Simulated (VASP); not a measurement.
# GdMg (Pm-3m) in VASP: a series of runs, part 2 of 2

VASP 6.6.1.

## (3) Relaxation of cell and atoms, PBEsol, collinear spin, typed start (cell and atoms relaxed from 1.0 times the given volume)

File INCAR:

```
PREC = Accurate
ENCUT = 600
EDIFF = 1E-6
ISMEAR = -1
SIGMA = 0.05
LREAL = F
LASPH = T
NELM = 150
ALGO = Normal
ISIF = 3
LWAVE = F
LCHARG = F
ISPIN = 2
MAGMOM = 7 0
LORBIT = 11
LMAXMIX = 6
GGA = PS
IBRION = 2
NSW = 100
EDIFFG = -0.005
```

File KPOINTS:

```
regular mesh
0
Gamma
  9 9 9
```

File POSCAR:

```
GdMg
1.0
    3.8240000000      0.0000000000      0.0000000000
    0.0000000000      3.8240000000      0.0000000000
    0.0000000000      0.0000000000      3.8240000000
Gd Mg
1 1
Direct
    0.0000000000      0.0000000000      0.0000000000
    0.5000000000      0.5000000000      0.5000000000
```

Potentials or basis: VASP PAW PBE potentials, release 64 (Gd, Mg).

Started as:

```sh
cat potpaw_PBE.64/Gd/POTCAR potpaw_PBE.64/Mg/POTCAR > POTCAR
mpirun -np 1 vasp_std > vasp.out
```

OUTCAR:

```text
PREC = Accurate
   ENCUT = 600
   EDIFF = 1E-6
   ISMEAR = -1
   LREAL = F
   LASPH = T
   NELM = 150
   ISIF = 3
   ISPIN = 2
   LORBIT = 11
   GGA = PS
   IBRION = 2
   NSW = 100
   EDIFFG = -0.005

 ion  position               nearest neighbor table
   1  0.000  0.000  0.000-   2 3.31   2 3.31   2 3.31   2 3.31   2 3.31   2 3.31   2 3.31   2 3.31

   2  0.500  0.500  0.500-   1 3.31   1 3.31   1 3.31   1 3.31   1 3.31   1 3.31   1 3.31   1 3.31

  LATTYP: Found a simple cubic cell.
 ALAT       =     3.8240000000

  Lattice vectors:

 A1 = (   3.8240000000,   0.0000000000,   0.0000000000)
 A2 = (   0.0000000000,   3.8240000000,   0.0000000000)
 A3 = (   0.0000000000,   0.0000000000,   3.8240000000)

Analysis of symmetry for initial positions (statically):
=====================================================================
 Subroutine PRICEL returns:
 Original cell was already a primitive cell.

 Routine SETGRP: Setting up the symmetry group for a
 simple cubic supercell.

 Subroutine GETGRP returns: Found 48 space group operations
 (whereof 48 operations were pure point group operations)
 out of a pool of 48 trial point group operations.

The static configuration has the point symmetry O_h .

Analysis of symmetry for dynamics (positions and initial velocities):
[... 287 lines left out ...]
------------------------ aborting loop because EDIFF is reached ----------------------------------------
[... 67 lines left out ...]
--------------------------------------- Ionic step       17  -------------------------------------------

 number of electron      19.9999991 magnetization       7.5814763

 Free energy of the ion-electron system (eV)
  ---------------------------------------------------
  ext. energy  EPLUGINS =         0.00000000
  ---------------------------------------------------
  free energy    TOTEN  =       -13.95082443 eV

  energy without entropy =      -13.93223911  energy(sigma->0) =      -13.94153177

 E-fermi :   2.7804     XC(G=0):  -9.6136

 val. band max:        2.7741534063   @ k =   0.4444   0.4444   0.1111
 cond. band min:       2.7837850100   @ k =   0.2222   0.2222   0.1111
 fundamental gap:      0.0096316038
 Fermi energy:         2.7804167365

 spin component 1

 k-point     1 :       0.0000    0.0000    0.0000
  band No.  band energies     occupation
      1     -42.4506      1.00000
      2     -19.7343      1.00000
      3     -19.7343      1.00000
      4     -19.7343      1.00000
      5      -3.1176      1.00000
      6      -1.9557      1.00000
[... 493 lines left out ...]
     17       4.8657      0.00000
     18       7.7478      0.00000

 [... further k-points ...]

 spin component 2

 k-point     1 :       0.0000    0.0000    0.0000
  band No.  band energies     occupation
      1     -39.2523      1.00000
      2     -17.3860      1.00000
      3     -17.3860      1.00000
      4     -17.3860      1.00000
      5      -2.6572      1.00000
      6       2.9327      0.04544
[... 524 lines left out ...]
  FREE ENERGIE OF THE ION-ELECTRON SYSTEM (eV)
  ---------------------------------------------------
  free  energy   TOTEN  =       -13.9508244334 eV

  energy  without entropy=      -13.9322391147  energy(sigma->0) =      -13.94153177

 reached required accuracy - stopping structural energy minimisation

 total charge

# of ion       s       p       d       f       tot
--------------------------------------------------
    1        2.053   5.561   0.567   6.997  15.179
    2        0.238   0.137   0.011   0.000   0.385
--------------------------------------------------
tot          2.291   5.698   0.578   6.997  15.564

 magnetization (x)

# of ion       s       p       d       f       tot
--------------------------------------------------
    1        0.003  -0.057   0.206   6.799   6.951
    2       -0.011   0.010   0.003   0.000   0.002
--------------------------------------------------
tot         -0.008  -0.047   0.209   6.799   6.953
```

OSZICAR:

```text
N       E                     dE             d eps       ncg     rms          rms(c)
DAV:   1     0.124744987114E+03    0.12474E+03   -0.78122E+03  3106   0.566E+03
DAV:   2     0.123333824788E+02   -0.11241E+03   -0.99045E+02  3390   0.333E+02
DAV:   3    -0.981735046736E+01   -0.22151E+02   -0.21454E+02  3886   0.130E+02
[... 193 lines left out ...]
       N       E                     dE             d eps       ncg     rms          rms(c)
DAV:   1    -0.139509442643E+02   -0.12481E-03   -0.47587E-04  3524   0.432E-01    0.334E-01
DAV:   2    -0.139509738843E+02   -0.29620E-04   -0.12077E-03  3142   0.102E+00    0.704E-01
DAV:   3    -0.139508393346E+02    0.13455E-03   -0.19082E-04  3200   0.400E-01    0.212E-01
DAV:   4    -0.139508244131E+02    0.14921E-04   -0.22891E-05  3434   0.123E-01    0.129E-01
DAV:   5    -0.139508244334E+02   -0.20290E-07   -0.31113E-06  3720   0.990E-03
  17 F= -.13950824E+02 E0= -.13941532E+02  d E =-.417667E-04  mag=     7.5821
```

It took 9.9 min on 1 thread of Intel Xeon Platinum 8488C (Sapphire Rapids), shared host; peak memory 0.28 GiB.

What came out:

* Free energy: -13.9508 eV
* Relaxed volume: 27.00 Å³/atom
* Relaxed cell: a = 3.780 Å, b = 3.780 Å, c = 3.780 Å, α = 90.00°, β = 90.00°, γ = 90.00°
* Space group after relaxing (to 0.05 Å): Pm-3m (No. 221)
* Energy gained by relaxing: 3.9 meV/atom
* Ionic steps: 17
* Pressure after relaxing: 0.0 GPa
* Band gap on the k mesh: none (metal or under the smearing width)
* Net moment: 7.58 μB per cell
* Site moments: Gd +6.95; Mg +0.00 μB
* Valence electrons inside the program's atomic spheres: Gd 15.18; Mg 0.39

The path:
```
step  energy change (eV)  largest force (eV/Å)  pressure (GPa)  volume (Å³)
   1              0.0000                0.0000           -1.61        55.92
   2             -0.0075                0.0000            0.27        53.67
   3             -0.0078                0.0000           -0.13        54.16
   4             -0.0078                0.0000           -0.06        54.00
   5             -0.0078                0.0000            0.04        53.89
   6             -0.0078                0.0000            0.27        53.94
   7             -0.0076                0.0000           -0.13        54.29
   8             -0.0078                0.0000           -0.24        54.18
   9             -0.0078                0.0000            0.22        54.06
  10             -0.0078                0.0000            0.12        54.12
  11             -0.0078                0.0000            0.06        54.16
  12             -0.0078                0.0000           -0.09        54.17
  13             -0.0078                0.0000           -0.13        54.16
  14             -0.0078                0.0000           -0.04        54.01
  15             -0.0078                0.0000            0.08        53.94
  16             -0.0078                0.0000            0.28        53.98
  17             -0.0078                0.0000           -0.01        54.00
```

Final structure:
```
CELL_PARAMETERS angstrom
3.77985 0.00000 0.00000
0.00000 3.77985 0.00000
0.00000 0.00000 3.77985
ATOMIC_POSITIONS crystal
Gd 0.00000 0.00000 0.00000
Mg 0.50000 0.50000 0.50000
```

Caveat: the PAW data sets were made with another functional, which shifts forces and pressure a little; spin-orbit coupling is left out, which moves the levels of the heavy elements; without U or exact exchange the f levels are misplaced, which can shift volumes.
